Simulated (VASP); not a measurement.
# KNaICl (Pm) in VASP: a series of runs, part 2 of 2

VASP 6.6.1. The steps go on from the part before.

### 4 Single point, PBEsol (atoms displaced along several vibrational modes)

The input, INCAR:

```
SYSTEM = KNaICl
PREC = Accurate
ENCUT = 500
EDIFF = 1E-6
ISMEAR = 0
SIGMA = 0.05
LREAL = .FALSE.
LASPH = .TRUE.
NELM = 120
ALGO = Normal
ISIF = 2
LWAVE = .FALSE.
LCHARG = .FALSE.
GGA = PS
NBANDS = 23
GGA_COMPAT = .FALSE.
```

The input, KPOINTS:

```
regular mesh
0
G
  4 4 2
  0 0 0
```

The input, POSCAR:

```
KNaICl
1.0
    4.4261020103      0.0000000000      0.0000000000
    0.0000000000      4.4261020103      0.0000000000
    0.0000000000      0.0000000000      6.6848318089
K Na I Cl
1 1 1 1
Direct
    0.4536386646      0.5000000000      0.4996922723
    0.0145469849      0.0000000000     -0.1047146765
    0.5220794492      0.5000000000      0.0026247333
   -0.0373416989      0.0000000000      0.5588521154
```

Started as:

```
$ cat potpaw_PBE.64/K_sv/POTCAR potpaw_PBE.64/Na_pv/POTCAR potpaw_PBE.64/I/POTCAR potpaw_PBE.64/Cl/POTCAR > POTCAR
$ mpirun -np 1 vasp_std > vasp.out
```

Wall time 48 s (1 thread of Intel Xeon 8481C, shared host); peak memory 0.25 GiB.

The run converged. Its results:

```
Free energy            : -12.2563 eV
Pressure               : 2.1 GPa
Largest force          : 1.935 eV/Å
Band gap on the k mesh : 3.88 eV (least direct gap 3.98 eV)
```

Forces on the atoms (eV/Å):
```
K    0.047  0.000 -0.045
Na   0.164  0.000  1.928
I   -0.059  0.000  0.011
Cl  -0.152  0.000 -1.894
```

Stress tensor (GPa, compression positive):
```
-0.09  0.00  0.16
 0.00 -0.02  0.00
 0.16  0.00  6.48
```

Levels at points of the mesh, in eV from the valence-band top:
| k point | band 11 | band 12 | band 13 | band 14 | band 15 | band 16 | band 17 | band 18 | band 19 | band 20 |
| --- | --- | --- | --- | --- | --- | --- | --- | --- | --- | --- |
| (0.00, 0.00, 0.00) | -1.26 | -1.26 | -0.48 | -0.12 | -0.10 | 3.88 | 5.58 | 5.88 | 7.51 | 7.68 |
| (0.50, 0.00, 0.00) | -1.86 | -1.41 | -1.40 | -0.54 | 0.00 | 5.82 | 6.14 | 7.03 | 7.25 | 8.01 |
| (0.00, 0.50, 0.00) | -1.87 | -1.45 | -1.34 | -0.57 | -0.01 | 5.83 | 6.10 | 7.00 | 7.26 | 7.89 |
| (0.50, 0.50, 0.00) | -1.83 | -1.50 | -1.08 | -1.06 | -0.39 | 4.88 | 5.58 | 5.60 | 7.02 | 9.10 |
| (0.00, 0.00, 0.50) | -1.27 | -1.24 | -1.11 | -0.15 | -0.15 | 4.83 | 5.73 | 5.94 | 6.64 | 8.07 |
| (0.50, 0.00, 0.50) | -2.10 | -1.40 | -1.03 | -0.68 | -0.02 | 5.41 | 5.88 | 7.66 | 7.90 | 8.16 |
| (0.00, 0.50, 0.50) | -2.11 | -1.41 | -1.00 | -0.67 | -0.02 | 5.44 | 5.84 | 7.53 | 7.87 | 8.41 |
| (0.50, 0.50, 0.50) | -1.74 | -1.56 | -1.24 | -1.18 | -0.71 | 5.30 | 6.96 | 7.04 | 7.17 | 7.28 |

Caveat: the k points lie up to 0.47 Å⁻¹ apart; the cell differs from its parent crystal (atoms displaced along several vibrational modes); the PAW data sets were made with another functional, which shifts forces and pressure a little; spin-orbit coupling is left out, which moves the levels of the heavy elements. A k mesh can miss the band edges.

### 5 Single point, PBEsol (atoms displaced along several vibrational modes)

The input, INCAR:

```
SYSTEM = KNaICl
  PREC = Accurate
  ENCUT = 500
  EDIFF = 1E-6
  ISMEAR = 0
  SIGMA = 0.05
  LREAL = .FALSE.
  LASPH = .TRUE.
  NELM = 120
  ALGO = Normal
  ISIF = 2
  LWAVE = .FALSE.
  LCHARG = .FALSE.
  GGA = PS
  NBANDS = 23
  GGA_COMPAT = .FALSE.
```

The input, KPOINTS:

```
Automatic mesh
0
G
  4 4 2
  0 0 0
```

The input, POSCAR:

```
KNaICl
1.0
    4.4261020103      0.0000000000      0.0000000000
    0.0000000000      4.4261020103      0.0000000000
    0.0000000000      0.0000000000      6.6848318089
K Na I Cl
1 1 1 1
Direct
    0.3840966614      0.5000000000      0.4997538178
    0.0363674623      0.0000000000     -0.0837717412
    0.5551986231      0.5000000000      0.0020997867
   -0.0933542474      0.0000000000      0.5470816923
```

Started as:

```
$ cat potpaw_PBE.64/K_sv/POTCAR potpaw_PBE.64/Na_pv/POTCAR potpaw_PBE.64/I/POTCAR potpaw_PBE.64/Cl/POTCAR > POTCAR
$ mpirun -np 1 vasp_std > vasp.out
```

Run time: 65 s. Hardware: 1 thread of Intel Xeon (Emerald Rapids), shared host; peak memory 0.24 GiB.

Results (log left out):

| Quantity | Value |
| --- | --- |
| Free energy | -12.4711 eV |
| Pressure | 0.6 GPa |
| Largest force | 0.391 eV/Å |
| Band gap on the k mesh | 3.83 eV (least direct gap 3.93 eV) |

Forces in eV/Å, atoms in the order of the input:
```
K    0.139  0.000 -0.082
Na   0.062  0.000  0.386
I   -0.180  0.000  0.074
Cl  -0.021  0.000 -0.378
```

Stress tensor (GPa, compression positive):
```
-0.37  0.00 -0.42
 0.00  0.30  0.00
-0.42  0.00  2.01
```

Levels at points of the mesh, in eV from the valence-band top:
| k point | band 11 | band 12 | band 13 | band 14 | band 15 | band 16 | band 17 | band 18 | band 19 | band 20 |
| --- | --- | --- | --- | --- | --- | --- | --- | --- | --- | --- |
| (0.00, 0.00, 0.00) | -1.04 | -1.03 | -0.34 | -0.17 | -0.10 | 3.83 | 5.72 | 5.98 | 7.22 | 7.74 |
| (0.50, 0.00, 0.00) | -1.70 | -1.43 | -1.19 | -0.38 | 0.00 | 5.87 | 6.19 | 7.05 | 7.30 | 8.31 |
| (0.00, 0.50, 0.00) | -1.74 | -1.33 | -1.12 | -0.57 | -0.06 | 5.94 | 6.02 | 6.85 | 7.41 | 7.99 |
| (0.50, 0.50, 0.00) | -1.67 | -1.33 | -1.06 | -0.97 | -0.37 | 4.79 | 5.67 | 5.82 | 7.20 | 9.01 |
| (0.00, 0.00, 0.50) | -1.15 | -1.00 | -0.89 | -0.16 | -0.16 | 4.72 | 5.79 | 6.08 | 6.49 | 8.01 |
| (0.50, 0.00, 0.50) | -1.89 | -1.17 | -0.97 | -0.56 | -0.03 | 5.31 | 5.93 | 7.63 | 7.92 | 7.95 |
| (0.00, 0.50, 0.50) | -1.94 | -1.21 | -0.81 | -0.51 | -0.05 | 5.47 | 5.75 | 7.23 | 7.86 | 8.45 |
| (0.50, 0.50, 0.50) | -1.58 | -1.43 | -1.27 | -0.96 | -0.50 | 5.04 | 6.60 | 7.03 | 7.04 | 7.57 |

Caveat: the k points lie up to 0.47 Å⁻¹ apart; the cell differs from its parent crystal (atoms displaced along several vibrational modes); the PAW data sets were made with another functional, which shifts forces and pressure a little; spin-orbit coupling is left out, which moves the levels of the heavy elements. A k mesh can miss the band edges.

### 6 Overview

| cell | gap on the mesh (eV) | pressure (GPa) | largest force (eV/Å) |
| --- | --- | --- | --- |
| as given, atomic positions A | 3.86 | 0.2 | 0.20 |
| as given, atomic positions B | 3.95 | 1.0 | 0.58 |
| as given, atomic positions C | 3.88 | 2.1 | 1.94 |
| as given, atomic positions D | 3.83 | 0.6 | 0.39 |

Alike in all rows: task single point; level PBEsol; potentials or basis VASP PAW PBE potentials, release 64 (K_sv, Na_pv, I, Cl); no spin polarisation; k mesh 4 × 4 × 2; cutoff (eV) 500; smearing gaussian 0.05 eV.

Caveats: all runs use coarse meshes; the PAW data sets were made with another functional, which shifts forces and pressure a little; spin-orbit coupling is left out, which moves the levels of the heavy elements.

Total energies depend on the potentials used, so only differences within one code and one set of settings carry meaning.
